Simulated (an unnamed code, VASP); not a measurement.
**Cross-check of Fe (Iron-alpha) between VASP and the unnamed code**

One calculation is typed for both programs; each brings its own data sets and cutoff. How far apart do they land?

Program: the unnamed code. Level of theory: plane waves, with VASP 6.6.1 beside it; relaxation of cell and atoms at r2SCAN with rVV10. Results are calculated unless marked as measured.

## Step 1: The structure

The structure is cubic, space group Im-3m (No. 229). Conventional cell: a = 2.866 Å, b = 2.866 Å, c = 2.866 Å, α = 90.00°, β = 90.00°, γ = 90.00°. Nearest to Fe lie 8 Fe at 2.48 Å.

As a file:

```xyz
1
Lattice="-1.4332 1.4332 1.4332 1.4332 -1.4332 1.4332 1.4332 1.4332 -1.4332" Properties=species:S:1:pos:R:3 pbc="T T T"
Fe    0.0000    0.0000    0.0000
```

## Step 2: VASP: relaxation of cell and atoms, r2SCAN with rVV10

The relaxed volume is the usual yardstick between codes: its relative difference is about their pressure difference at one cell divided by the bulk modulus.

Lines of VASP's logs that name or quote its potential files are left out.

INCAR reads:

```
SYSTEM = Fe
PREC = Accurate
ENCUT = 520
EDIFF = 1E-06
NELM = 100
ISMEAR = -1
SIGMA = 0.05
LREAL = .FALSE.
ALGO = Normal
METAGGA = R2SCAN
LUSE_VDW = .TRUE.
IVDW_NL = 2
BPARAM = 11.95
CPARAM = 0.0093
LASPH = .TRUE.
NBANDS = 12
ISPIN = 2
MAGMOM = 2.21
LMAXMIX = 4
LORBIT = 11
LWAVE = .FALSE.
LCHARG = .FALSE.
KPAR = 4
IBRION = 2
NSW = 60
ISIF = 3
EDIFFG = -0.01
```

POSCAR reads:

```
Fe
1.0
   -1.4332500000      1.4332500000      1.4332500000
    1.4332500000     -1.4332500000      1.4332500000
    1.4332500000      1.4332500000     -1.4332500000
Fe
1
Direct
    0.0000000000      0.0000000000      0.0000000000
```

KPOINTS reads:

```
Automatic mesh
0
Gamma
11 11 11
0 0 0
```

The projector-augmented-wave data sets are Fe (PBE family, release 64).

Run with:

```sh
> mpirun -np 4 vasp_std
```

Numbers of over 12 decimals in the logs are rounded to 6 here.

The log of the run:

```text
[banner, memory and clock lines left out]
running    4 mpi-ranks, on    1 nodes
 distrk:  each k-point on    1 cores,    4 groups
 distr:  one band on    1 cores,    1 groups

 POSCAR found type information on POSCAR Fe
 POSCAR found :  1 types and       1 ions
|                                                                             |
|               ----> ADVICE to this user running VASP <----                  |
|                                                                             |
|     You have switched on vdW-DFT.                                           |
|     This routine was written and supplied by Jiri Klimes. We recommend      |
|     that you carefully read and cite the following publications:            |
|       J. Klimes, D.R. Bowler, A. Michelides                                 |
|          J. Phys.: Cond Matt. 22 022201 (2010)                              |
|       J. Klimes, D.R. Bowler, A. Michelides                                 |
|          Phys. Rev. B. 83, 195131 (2011)                                    |
|     and references therein.                                                 |
|                                                                             |

|                                                                             |
|               ----> ADVICE to this user running VASP <----                  |
|                                                                             |
|     You enforced a specific xc type in the INCAR file but a different       |
|     [... a line on the potential file left out ...]
|     I HOPE YOU KNOW WHAT YOU ARE DOING!                                     |
|                                                                             |

 LDA part: xc-table for (None), standard interpolation
 POSCAR, INCAR and KPOINTS ok, starting setup
 FFT: planning ... GRIDC
 FFT: planning ... GRID_SOFT
 FFT: planning ... GRID
 WAVECAR not read
 entering main loop
       N       E                     dE             d eps       ncg     rms          rms(c)
Total rVV10 correction in eV:      0.2047004     9.9637552
Total rVV10 correction in eV:      0.2047004     9.9637552
Total rVV10 correction in eV:      0.2047004     9.9637552
Total rVV10 correction in eV:      0.2047004     9.9637552
DAV:   1     0.160256219870E+02    0.16026E+02   -0.40731E+03  2832   0.847E+02
DAV:   2    -0.150737896163E+02   -0.31099E+02   -0.28572E+02  2776   0.139E+02
DAV:   3    -0.159609917690E+02   -0.88720E+00   -0.87924E+00  3112   0.270E+01
DAV:   4    -0.159650672829E+02   -0.40755E-02   -0.40750E-02  3000   0.165E+00
DAV:   5    -0.159650966274E+02   -0.29345E-04   -0.29343E-04  3112   0.144E-01    0.124E+01
Total rVV10 correction in eV:      0.1800533     9.9637550
Total rVV10 correction in eV:      0.1800533     9.9637550
Total rVV10 correction in eV:      0.1800533     9.9637550
Total rVV10 correction in eV:      0.1800533     9.9637550
DAV:   6    -0.142093435566E+02    0.17558E+01   -0.17552E+01  3192   0.570E+01    0.830E+00
Total rVV10 correction in eV:      0.1853504     9.9637549
Total rVV10 correction in eV:      0.1853504     9.9637549
Total rVV10 correction in eV:      0.1853504     9.9637549
Total rVV10 correction in eV:      0.1853504     9.9637549
DAV:   7    -0.141334847642E+02    0.75859E-01   -0.18243E+00  3184   0.154E+01    0.470E+00
Total rVV10 correction in eV:      0.1843370     9.9637550
Total rVV10 correction in eV:      0.1843370     9.9637550
Total rVV10 correction in eV:      0.1843370     9.9637550
Total rVV10 correction in eV:      0.1843370     9.9637550
DAV:   8    -0.141860001728E+02   -0.52515E-01   -0.11587E-01  3360   0.265E+00    0.237E+00
Total rVV10 correction in eV:      0.1822861     9.9637550
Total rVV10 correction in eV:      0.1822861     9.9637550
Total rVV10 correction in eV:      0.1822861     9.9637550
Total rVV10 correction in eV:      0.1822861     9.9637550
DAV:   9    -0.141739209710E+02    0.12079E-01   -0.12510E-01  3120   0.276E+00    0.104E+00
Total rVV10 correction in eV:      0.1816629     9.9637550
Total rVV10 correction in eV:      0.1816629     9.9637550
Total rVV10 correction in eV:      0.1816629     9.9637550
Total rVV10 correction in eV:      0.1816629     9.9637550
DAV:  10    -0.141769190988E+02   -0.29981E-02   -0.96724E-02  3024   0.281E+00    0.682E-01
Total rVV10 correction in eV:      0.1816817     9.9637550
Total rVV10 correction in eV:      0.1816817     9.9637550
Total rVV10 correction in eV:      0.1816817     9.9637550
Total rVV10 correction in eV:      0.1816817     9.9637550
DAV:  11    -0.141837657299E+02   -0.68466E-02   -0.11561E-02  2944   0.108E+00    0.113E-01
Total rVV10 correction in eV:      0.1817175     9.9637550
Total rVV10 correction in eV:      0.1817175     9.9637550
Total rVV10 correction in eV:      0.1817175     9.9637550
Total rVV10 correction in eV:      0.1817175     9.9637550
DAV:  12    -0.141837556825E+02    0.10047E-04   -0.57454E-05  3032   0.750E-02    0.711E-02
Total rVV10 correction in eV:      0.1817213     9.9637550
Total rVV10 correction in eV:      0.1817213     9.9637550
Total rVV10 correction in eV:      0.1817213     9.9637550
Total rVV10 correction in eV:      0.1817213     9.9637550
DAV:  13    -0.141837820938E+02   -0.26411E-04   -0.41552E-05  3208   0.501E-02    0.370E-02
[...]
Total rVV10 correction in eV:      0.1776646     9.9637561
Total rVV10 correction in eV:      0.1776646     9.9637561
Total rVV10 correction in eV:      0.1776646     9.9637561
Total rVV10 correction in eV:      0.1776646     9.9637561
DAV:   3    -0.141845000805E+02    0.50245E-03   -0.18038E-02  3088   0.165E+00    0.104E+00
Total rVV10 correction in eV:      0.1778206     9.9637561
Total rVV10 correction in eV:      0.1778206     9.9637561
Total rVV10 correction in eV:      0.1778206     9.9637561
Total rVV10 correction in eV:      0.1778206     9.9637561
DAV:   4    -0.141836477513E+02    0.85233E-03   -0.75005E-04  3148   0.348E-01    0.245E-01
Total rVV10 correction in eV:      0.1779225     9.9637561
Total rVV10 correction in eV:      0.1779225     9.9637561
Total rVV10 correction in eV:      0.1779225     9.9637561
Total rVV10 correction in eV:      0.1779225     9.9637561
DAV:   5    -0.141829229121E+02    0.72484E-03   -0.11167E-03  3160   0.228E-01    0.337E-02
Total rVV10 correction in eV:      0.1779373     9.9637561
Total rVV10 correction in eV:      0.1779373     9.9637561
Total rVV10 correction in eV:      0.1779373     9.9637561
Total rVV10 correction in eV:      0.1779373     9.9637561
DAV:   6    -0.141829569265E+02   -0.34014E-04   -0.61911E-05  2852   0.540E-02    0.215E-02
Total rVV10 correction in eV:      0.1779758     9.9637561
Total rVV10 correction in eV:      0.1779758     9.9637561
Total rVV10 correction in eV:      0.1779758     9.9637561
Total rVV10 correction in eV:      0.1779758     9.9637561
DAV:   7    -0.141829556077E+02    0.13188E-05   -0.20382E-05  3024   0.449E-02    0.130E-02
Total rVV10 correction in eV:      0.1779765     9.9637561
Total rVV10 correction in eV:      0.1779765     9.9637561
Total rVV10 correction in eV:      0.1779765     9.9637561
Total rVV10 correction in eV:      0.1779765     9.9637561
DAV:   8    -0.141829545937E+02    0.10140E-05   -0.57119E-06  3004   0.221E-02    0.320E-03
Total rVV10 correction in eV:      0.1779814     9.9637561
Total rVV10 correction in eV:      0.1779814     9.9637561
Total rVV10 correction in eV:      0.1779814     9.9637561
Total rVV10 correction in eV:      0.1779814     9.9637561
DAV:   9    -0.141829548694E+02   -0.27570E-06   -0.45437E-07  1428   0.566E-03
Total rVV10 correction in eV:      0.1779822     9.9637561
Total rVV10 correction in eV:      0.1779822     9.9637561
Total rVV10 correction in eV:      0.1779822     9.9637561
Total rVV10 correction in eV:      0.1779822     9.9637561
Total rVV10 correction in eV:      0.1779820     9.9637561
Total rVV10 correction in eV:      0.1779820     9.9637561
Total rVV10 correction in eV:      0.1779820     9.9637561
Total rVV10 correction in eV:      0.1779820     9.9637561
   2 F= -.14182955E+02 E0= -.14180304E+02  d E =0.836592E-03  mag=     2.6087
 trial-energy change:    0.000837  1 .order    0.001035   -0.007248    0.009319
 step:   0.4553(harm=  0.4375)  dis= 0.00000  next Energy=   -14.185460 (dE=-0.167E-02)
 bond charge predicted
       N       E                     dE             d eps       ncg     rms          rms(c)
Total rVV10 correction in eV:      0.1785034     9.9637561
Total rVV10 correction in eV:      0.1785034     9.9637561
Total rVV10 correction in eV:      0.1785034     9.9637561
Total rVV10 correction in eV:      0.1785034     9.9637561
DAV:   1    -0.142076026068E+02   -0.24648E-01   -0.43509E-01  3052   0.100E+01    0.143E+00
Total rVV10 correction in eV:      0.1807306     9.9637556
Total rVV10 correction in eV:      0.1807306     9.9637556
Total rVV10 correction in eV:      0.1807306     9.9637556
Total rVV10 correction in eV:      0.1807306     9.9637556
DAV:   2    -0.141866397534E+02    0.20963E-01   -0.17395E-01  3088   0.513E+00    0.150E+00
Total rVV10 correction in eV:      0.1802308     9.9637556
Total rVV10 correction in eV:      0.1802308     9.9637556
Total rVV10 correction in eV:      0.1802308     9.9637556
Total rVV10 correction in eV:      0.1802308     9.9637556
DAV:   3    -0.141859719391E+02    0.66781E-03   -0.68357E-03  3084   0.105E+00    0.574E-01
Total rVV10 correction in eV:      0.1801300     9.9637556
Total rVV10 correction in eV:      0.1801300     9.9637556
Total rVV10 correction in eV:      0.1801300     9.9637556
Total rVV10 correction in eV:      0.1801300     9.9637556
DAV:   4    -0.141856681102E+02    0.30383E-03   -0.23677E-04  3132   0.224E-01    0.144E-01
Total rVV10 correction in eV:      0.1800604     9.9637556
Total rVV10 correction in eV:      0.1800604     9.9637556
Total rVV10 correction in eV:      0.1800604     9.9637556
Total rVV10 correction in eV:      0.1800604     9.9637556
DAV:   5    -0.141854602753E+02    0.20783E-03   -0.26121E-04  2972   0.137E-01    0.300E-02
Total rVV10 correction in eV:      0.1800606     9.9637556
Total rVV10 correction in eV:      0.1800606     9.9637556
Total rVV10 correction in eV:      0.1800606     9.9637556
Total rVV10 correction in eV:      0.1800606     9.9637556
DAV:   6    -0.141854673739E+02   -0.70986E-05   -0.96461E-06  2980   0.363E-02    0.134E-02
Total rVV10 correction in eV:      0.1800418     9.9637556
Total rVV10 correction in eV:      0.1800418     9.9637556
Total rVV10 correction in eV:      0.1800418     9.9637556
Total rVV10 correction in eV:      0.1800418     9.9637556
DAV:   7    -0.141854698375E+02   -0.24636E-05   -0.85042E-07  1712   0.946E-03    0.311E-03
Total rVV10 correction in eV:      0.1800392     9.9637556
Total rVV10 correction in eV:      0.1800392     9.9637556
Total rVV10 correction in eV:      0.1800392     9.9637556
Total rVV10 correction in eV:      0.1800392     9.9637556
DAV:   8    -0.141854705835E+02   -0.74600E-06   -0.33741E-07  1588   0.505E-03
Total rVV10 correction in eV:      0.1800383     9.9637556
Total rVV10 correction in eV:      0.1800383     9.9637556
Total rVV10 correction in eV:      0.1800383     9.9637556
Total rVV10 correction in eV:      0.1800383     9.9637556
Total rVV10 correction in eV:      0.1800385     9.9637556
Total rVV10 correction in eV:      0.1800385     9.9637556
Total rVV10 correction in eV:      0.1800385     9.9637556
Total rVV10 correction in eV:      0.1800385     9.9637556
   3 F= -.14185471E+02 E0= -.14182785E+02  d E =-.167912E-02  mag=     2.6090
 curvature:  -0.22 expect dE=-0.174E-06 dE for cont linesearch -0.174E-06
 trial: gam= 0.00000 g(F)=  0.610E-62 g(S)=  0.796E-06 ort =-0.759E-04 (trialstep = 0.891E+00)
 search vector abs. value=  0.796E-06
 reached required accuracy - stopping structural energy minimisation
```

OUTCAR, selected parts (step 2):

```text
ion  position               nearest neighbor table
   1  0.000  0.000  0.000-

  LATTYP: Found a body centered cubic cell.
 ALAT       =     2.8665000000

 Subroutine GETGRP returns: Found 48 space group operations
 (whereof 48 operations were pure point group operations)

The static configuration has the point symmetry O_h .

 Found     56 irreducible k-points:

   k-points           NKPTS =     56   k-points in BZ     NKDIM =     56   number of bands    NBANDS=     12

   dimension x,y,z NGX =    18 NGY =   18 NGZ =   18
   dimension x,y,z NGXF=    36 NGYF=   36 NGZF=   36

   ENCUT  =  520.0 eV  38.22 Ry    6.18 a.u.   4.62  4.62  4.62*2*pi/ulx,y,z

   NELECT =       8.0000    total number of electrons

 k-points in reciprocal lattice and weights: Automatic mesh
   0.00000000  0.00000000  0.00000000       0.001
   0.09090909  0.00000000  0.00000000       0.009
   0.18181818  0.00000000  0.00000000       0.009
   0.27272727  0.00000000  0.00000000       0.009
   0.36363636  0.00000000  0.00000000       0.009
   0.45454545  0.00000000  0.00000000       0.009
   0.09090909  0.09090909  0.00000000       0.018
   0.18181818  0.09090909  0.00000000       0.036
   0.27272727  0.09090909  0.00000000       0.036
[...]
-0.45454545 -0.45454545  0.36363636       0.006
  -0.45454545  0.45454545  0.45454545       0.005

 average (electrostatic) potential at core
       1 -48.4690

 E-fermi :   5.5801

 spin component 1
 k-point     1 :       0.0000    0.0000    0.0000
  band No.  band energies     occupation
    ...
      2       2.5461      1.00000
      3       2.5462      1.00000
      4       2.5462      1.00000
      5       3.7720      1.00000
      6       3.7720      1.00000
      7      31.3933      0.00000
      8      31.3933      0.00000
      9      31.3933      0.00000
     10      36.3224      0.00000
     11      36.3224      0.00000
    ...

 k-point     2 :       0.0909    0.0000    0.0000
  band No.  band energies     occupation
    ...
      2       2.4606      1.00000
      3       2.5419      1.00000
      4       2.7239      1.00000
      5       3.6924      1.00000
      6       3.7788      1.00000
      7      29.1172      0.00000
      8      30.7769      0.00000
      9      31.0393      0.00000
     10      35.0846      0.00000
     11      35.4275      0.00000
    ...

 k-point     3 :       0.1818    0.0000    0.0000
  band No.  band energies     occupation
    ...
      2       2.2354      1.00000
      3       2.4996      1.00000
      4       3.2199      1.00000
      5       3.5847      1.00000
      6       3.8023      1.00000
      7      24.9014      0.00000
      8      28.9475      0.00000
      9      30.3749      0.00000
     10      32.0134      0.00000
     11      34.0718      0.00000
    ...

 k-point     4 :       0.2727    0.0000    0.0000
  band No.  band energies     occupation
    ...
      2       1.9497      1.00000
      3       2.6413      1.00000
      4       3.6301      1.00000
      5       3.8445      1.00000
      6       3.9189      1.00000
      7      20.4353      0.00000
      8      26.9518      0.00000
      9      29.3487      0.00000
     10      29.8040      0.00000
     11      33.3553      0.00000
    ...

 k-point     5 :       0.3636    0.0000    0.0000
  band No.  band energies     occupation
    ...
      2       1.6959      1.00000
      3       3.6047      1.00000
      4       3.8953      1.00000
      5       4.0075      1.00000
      6       4.6227      1.00000
      7      16.2907      0.00000
      8      25.4333      0.00000
      9      27.3199      0.00000
     10      29.4276      0.00000
     11      33.1394      0.00000
    ...

 k-point     6 :       0.4545    0.0000    0.0000
  band No.  band energies     occupation
      1       0.2005      1.00000
      2       1.5487      1.00000
      3       3.8002      1.00000
      4       3.9313      1.00000
      5       5.0758      0.99996
      6       5.7704      0.02175
      7      13.1723      0.00000
      8      24.6258      0.00000
      9      26.2000      0.00000
     10      29.2452      0.00000
    ...

  Total        0.0023445      0.0023445      0.0023445      0.0000000     -0.0000000      0.0000000
  in kB        0.3237094      0.3237094      0.3237094      0.0000000     -0.0000000      0.0000000
  external PRESSURE =       0.3237094 kB  Pullay stress =       0.0000000 kB

  energy-cutoff  :      520.00
  volume of cell :       11.60
      direct lattice vectors                 reciprocal lattice vectors
    -1.426203974  1.426203974  1.426203974     0.000000000  0.350580989  0.350580989
     1.426203974 -1.426203974  1.426203974     0.350580989  0.000000000  0.350580989
     1.426203974  1.426203974 -1.426203974     0.350580989  0.350580989  0.000000000

 POSITION                                       TOTAL-FORCE (eV/Angst)
 -----------------------------------------------------------------------------------
      0.00000      0.00000      0.00000         0.000000      0.000000      0.000000
 -----------------------------------------------------------------------------------
    total drift:                                0.000000     -0.000000      0.000000

  FREE ENERGIE OF THE ION-ELECTRON SYSTEM (eV)
  ---------------------------------------------------
  free  energy   TOTEN  =       -14.1854705835 eV

  energy  without entropy=      -14.1800991098  energy(sigma->0) =      -14.18278485

 reached required accuracy - stopping structural energy minimisation

 total charge
# of ion       s       p       d       tot
------------------------------------------
    1        0.484   0.560   6.184   7.228

 magnetization (x)
# of ion       s       p       d       tot
------------------------------------------
    1       -0.014  -0.121   2.811   2.676

[... 6 further parts left out ...]
```

CONTCAR:

```
Fe
   1.00000000000000
    -1.4262039744828772    1.4262039744828772    1.4262039744828772
     1.4262039744828772   -1.4262039744828772    1.4262039744828772
     1.4262039744828772    1.4262039744828772   -1.4262039744828772
  Fe
     1
Direct
     0.0000000000000000    0.0000000000000000    0.0000000000000000
```

The cell holds one magnetic atom, so no antiferromagnetic order fits into it. SCAN-type functionals tend to overstate the moments of itinerant magnets. The run keeps the 48 symmetry operations of its start, so it cannot find a distortion of lower symmetry.

[end of part 1 of 2]

[Lines on the potential files, build, host, timing and source positions are cut from VASP's logs without a mark.]

[Logs are printed without paths, hosts, clocks, repeated set-up lines and the standing remarks that a program may print on its own settings, such as how far it seeks lower states.]

[Hosts, paths, dates, database ids (printed as entryN), source tags and the programs' standing remarks are cut or masked in the printed files.]
